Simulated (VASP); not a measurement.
# CaAg2Ge2 (I4/mmm) in VASP: single point with r2SCAN

Aim: the single point of CaAg2Ge2 with r2SCAN.

All numbers are computed with VASP 6.6.1; they aren't measurements. Logs are shortened: lines on timing, memory, paths and dates and some standing lists are left out, and cuts for length are marked.

## (1) The cell of the first run

The structure is tetragonal, space group I4/mmm (No. 139). The conventional cell has a = 4.293 Å, b = 4.293 Å, c = 10.835 Å, α = 90.00°, β = 90.00°, γ = 90.00°. Ag (site symmetry -4m2) has 4 Ge at 2.62 Å and 4 Ag at 3.04 Å and 4 Ca at 3.46 Å within 3.5 Å. Within 3.3 Å of Ge (site symmetry 4mm) lie 1 Ge at 2.41 Å and 4 Ag at 2.62 Å and 4 Ca at 3.26 Å. Ca (site symmetry 4/mmm) has 10 Ge at 3.26 to 4.21 Å and 8 Ag at 3.46 Å and 4 Ca at 4.29 Å within 4.3 Å.

## (2) Single point, r2SCAN

File POSCAR:

```
CaAg2Ge2
1.0
    0.0000000000      4.2925140000      0.0000000000
    4.2925140000      0.0000000000      0.0000000000
    2.1462570000      2.1462570000     -5.4176880000
Ag Ge Ca
2 2 1
Direct
    0.7500000000      0.2500000000      0.5000000000
    0.2500000000      0.7500000000      0.5000000000
    0.3890000000      0.3890000000      0.2220000000
    0.6110000000      0.6110000000      0.7780000000
    0.0000000000      0.0000000000      0.0000000000
```

File INCAR.step1:

```
PREC = Accurate ; ENCUT = 520
ISMEAR = -1 ; SIGMA = 0.1
LREAL = False ; LASPH = True
NELM = 80 ; NBANDS = 38
GGA = PE ; ALGO = Normal
EDIFF = 1E-4 ; LWAVE = True
LCHARG = False
```

File INCAR.step2:

```
PREC = Accurate ; ENCUT = 520
EDIFF = 1E-7 ; ISMEAR = -1
SIGMA = 0.1 ; LREAL = False
LASPH = True ; NELM = 80
ALGO = Normal ; ISIF = 2
LWAVE = False ; LCHARG = False
METAGGA = R2SCAN ; LMIXTAU = True
NBANDS = 38 ; ISTART = 1
```

File KPOINTS:

```
Automatic mesh
0
Gamma
  9 9 9
```

Potentials or basis: VASP PAW PBE potentials, release 64 (Ag, Ge_d, Ca_sv).

Command:

```
$ cat potpaw_PBE.64/Ag/POTCAR potpaw_PBE.64/Ge_d/POTCAR potpaw_PBE.64/Ca_sv/POTCAR > POTCAR
$ cp INCAR.step1 INCAR
$ mpirun -np 1 vasp_std > vasp.out
$ cp INCAR.step2 INCAR
$ mpirun -np 1 vasp_std > vasp.out
```

OUTCAR:

```text
PREC = Accurate
   ENCUT = 520
   EDIFF = 1E-7
   ISMEAR = -1
   LREAL = False
   LASPH = True
   NELM = 80
   ISIF = 2
   METAGGA = R2SCAN
   ISTART = 1

 ion  position               nearest neighbor table
   1  0.750  0.250  0.500-   3 2.62   4 2.62   3 2.62   4 2.62   2 3.04   2 3.04   2 3.04   2 3.04

   2  0.250  0.750  0.500-   3 2.62   4 2.62   3 2.62   4 2.62   1 3.04   1 3.04   1 3.04   1 3.04

   3  0.389  0.389  0.222-   4 2.41   2 2.62   1 2.62   2 2.62   1 2.62
   4  0.611  0.611  0.778-   3 2.41   2 2.62   1 2.62   1 2.62   2 2.62
   5  0.000  0.000  0.000-

  LATTYP: Found a body centered tetragonal cell.
 ALAT       =     4.2925140000
 C/A-ratio  =     2.5242494259

  Lattice vectors:

 A1 = (  -2.1462570000,   2.1462570000,   5.4176880000)
 A2 = (   2.1462570000,  -2.1462570000,   5.4176880000)
 A3 = (   2.1462570000,   2.1462570000,  -5.4176880000)

Analysis of symmetry for initial positions (statically):
=====================================================================
 Subroutine PRICEL returns:
 Original cell was already a primitive cell.

 Routine SETGRP: Setting up the symmetry group for a
 body centered tetragonal supercell.

 Subroutine GETGRP returns: Found 16 space group operations
 (whereof 16 operations were pure point group operations)
 out of a pool of 16 trial point group operations.

The static configuration has the point symmetry D_4h.

Analysis of symmetry for dynamics (positions and initial velocities):
=====================================================================
 Subroutine PRICEL returns:
 Original cell was already a primitive cell.

 Routine SETGRP: Setting up the symmetry group for a
 body centered tetragonal supercell.

 Subroutine GETGRP returns: Found 16 space group operations
 (whereof 16 operations were pure point group operations)
 out of a pool of 16 trial point group operations.

The dynamic configuration has the point symmetry D_4h.

 Subroutine INISYM returns: Found 16 space group operations
 (whereof 16 operations are pure point group operations),
 and found     1 'primitive' translations

----------------------------------------------------------------------------------------

                                     Primitive cell

[... 92 lines left out ...]
   LSORBIT =      F    spin-orbit coupling
   LASPH  =      T    aspherical Exc in radial PAW
   ENCUT  =  520.0 eV  38.22 Ry    6.18 a.u.   7.98  7.98 11.55*2*pi/ulx,y,z
   NELM   =     80;   NELMIN=  2; NELMDL=  0     # of ELM steps
   EDIFF  = 0.1E-06   stopping-criterion for ELM
   LREAL  =      F    real-space projection
   EDIFFG = 0.1E-05   stopping-criterion for IOM
   NSW    =      0    number of steps for IOM
   IBRION =     -1    ionic relax: 0-MD 1-quasi-New 2-CG
   NFREE  =      0    steps in history (QN), initial steepest desc. (CG)
   ISIF   =      2    stress and relaxation
   ISYM   =      2    0-nonsym 1-usesym 2-fastsym
   POTIM  = 0.5000    time-step for ionic-motion
   TEBEG  =    0.0;   TEEND  =   0.0 temperature during run
   PSTRESS=    0.0 pullay stress
   NELECT =      60.0000    total number of electrons
   NUPDOWN=      -1.0000    fix difference up-down
   EMIN   =  10.00;   EMAX   =-10.00  energy-range for DOS
   EFERMI =   0.00;   METHOD = LEGACY
   ISMEAR =    -1;   SIGMA  =   0.10  broadening in eV -4-tet -1-fermi 0-gaus
   EFERMI_NEDOS =   21; number of points for ismear=-14 and -15
   IALGO  =     38    algorithm
   IMIX   =      4    mixing-type and parameters
     AMIX     =   0.40;   BMIX     =  1.00
     AMIX_MAG =   1.60;   BMIX_MAG =  1.00
  volume/ion in A,a.u.               =      19.96       134.73
  Fermi-wavevector in a.u.,A,eV,Ry     =   1.381591  2.610828 25.970708  1.908793
  Thomas-Fermi vector in A             =   2.506361
   LORBIT       =      0    0 simple, 1 ext, 2 COOP (PROOUT), +10 PAW based schemes
   METAGGA = R2SCAN    functional components
   LHFCALC =     F    Hartree Fock is set to
   AEXX    =    0.0000 exact exchange contribution
   IVDW    =     0    specifies the selected vdW correction
   LEPSILON=     F    determine dielectric tensor
   LRPA    =     F    only Hartree local field effects (RPA)
 non-spin polarized calculation
  energy-cutoff  :      520.00
  volume of cell :       99.82
 maximum number of plane-waves:      2710
   NGX = 15   NGY = 15   NGZ = 23

 number of electron      59.9999986 magnetization

 Free energy of the ion-electron system (eV)
  ---------------------------------------------------
  ext. energy  EPLUGINS =         0.00000000
  ---------------------------------------------------
  free energy    TOTEN  =       -79.12376444 eV

  energy without entropy =      -79.07640800  energy(sigma->0) =      -79.10008622

 E-fermi :   6.2920     XC(G=0): -11.7270

 val. band max:        6.2785648263   @ k =  -0.1111   0.1111   0.0000
 cond. band min:       6.2976823754   @ k =   0.4444   0.2222   0.1111
 fundamental gap:      0.0191175492
 Fermi energy:         6.2920439842

 k-point     1 :       0.0000    0.0000    0.0000
  band No.  band energies     occupation
      1     -36.5989      2.00000
      2     -18.8379      2.00000
      3     -18.7373      2.00000
      4     -18.7373      2.00000
      5     -18.6628      2.00000
      6     -18.6552      2.00000
[... 973 lines left out ...]
     37      11.2534      0.00000
     38      11.5348      0.00000

 [... further k-points ...]

------------------------ aborting loop because EDIFF is reached ----------------------------------------

  FORCE on cell =-STRESS in cart. coord.  units (eV):
  Direction    XX          YY          ZZ          XY          YZ          ZX
  --------------------------------------------------------------------------------------
  -------------------------------------------------------------------------------------
  Total        1.1113767      1.1113767      0.8830636      0.0000000      0.0000000      0.0000000
  in kB       17.8375180     17.8375180     14.1731087      0.0000000      0.0000000      0.0000000
  external PRESSURE =      16.6160482 kB  Pullay stress =       0.0000000 kB

 VOLUME and BASIS-vectors are now :
 -----------------------------------------------------------------------------
  energy-cutoff  :      520.00
  volume of cell :       99.82
      direct lattice vectors                 reciprocal lattice vectors
     0.000000000  4.292514000  0.000000000     0.000000000  0.232963713  0.092290291
     4.292514000  0.000000000  0.000000000     0.232963713  0.000000000  0.092290291
     2.146257000  2.146257000 -5.417688000     0.000000000  0.000000000 -0.184580581

 POSITION                                       TOTAL-FORCE (eV/Angst)
 -----------------------------------------------------------------------------------
      2.14626      4.29251     -2.70884        -0.000000     -0.000000      0.000000
      4.29251      2.14626     -2.70884         0.000000      0.000000     -0.000000
      2.14626      2.14626     -1.20273         0.000000      0.000000      0.226576
      4.29251      4.29251     -4.21496         0.000000      0.000000     -0.226576
      0.00000      0.00000      0.00000         0.000000      0.000000      0.000000
 -----------------------------------------------------------------------------------
    total drift:                                0.000000     -0.000000      0.000000

  FREE ENERGIE OF THE ION-ELECTRON SYSTEM (eV)
  ---------------------------------------------------
  free  energy   TOTEN  =       -79.1237644411 eV

  energy  without entropy=      -79.0764079968  energy(sigma->0) =      -79.10008622
```

OSZICAR.step1:

```text
N       E                     dE             d eps       ncg     rms          rms(c)
DAV:   1     0.626341155754E+03    0.62634E+03   -0.29077E+04  7080   0.341E+03
DAV:   2     0.715513146525E+02   -0.55479E+03   -0.53422E+03  5708   0.908E+02
DAV:   3    -0.138822301081E+02   -0.85434E+02   -0.83889E+02  6164   0.193E+02
DAV:   4    -0.194876676859E+02   -0.56054E+01   -0.55710E+01  7984   0.558E+01
DAV:   5    -0.196931278932E+02   -0.20546E+00   -0.20526E+00  8130   0.933E+00    0.104E+01
DAV:   6    -0.180005468695E+02    0.16926E+01   -0.10930E+01  6706   0.221E+01    0.888E+00
DAV:   7    -0.179269224118E+02    0.73624E-01   -0.11580E+00  6412   0.681E+00    0.419E+00
DAV:   8    -0.179001731022E+02    0.26749E-01   -0.12436E-01  7920   0.340E+00    0.815E-01
DAV:   9    -0.178945516111E+02    0.56215E-02   -0.24732E-02  7326   0.126E+00    0.152E-01
DAV:  10    -0.178946101586E+02   -0.58548E-04   -0.27953E-03  8206   0.414E-01    0.760E-02
DAV:  11    -0.178946601254E+02   -0.49967E-04   -0.30955E-04  5360   0.123E-01
   1 F= -.17894660E+02 E0= -.17869781E+02  d E =-.497584E-01
```

It took 22 min on 1 thread of Oxide Virtual Turin-like, shared host; peak memory 0.37 GiB.

What came out:

- Free energy: -79.1238 eV
- Pressure: 1.7 GPa
- Largest force: 0.227 eV/Å
- Band gap on the k mesh: zero (bands 30 and 31 overlap by 2.88 eV)

Forces in eV/Å, atoms in the order of the input:
```
Ag   0.000  0.000  0.000
Ag   0.000  0.000  0.000
Ge   0.000  0.000  0.227
Ge   0.000  0.000 -0.227
Ca   0.000  0.000  0.000
```

Stress tensor (GPa, compression positive):
```
1.78 0.00 0.00
0.00 1.78 0.00
0.00 0.00 1.42
```

Caveat: the PAW data sets were made with another functional, which shifts forces and pressure a little.
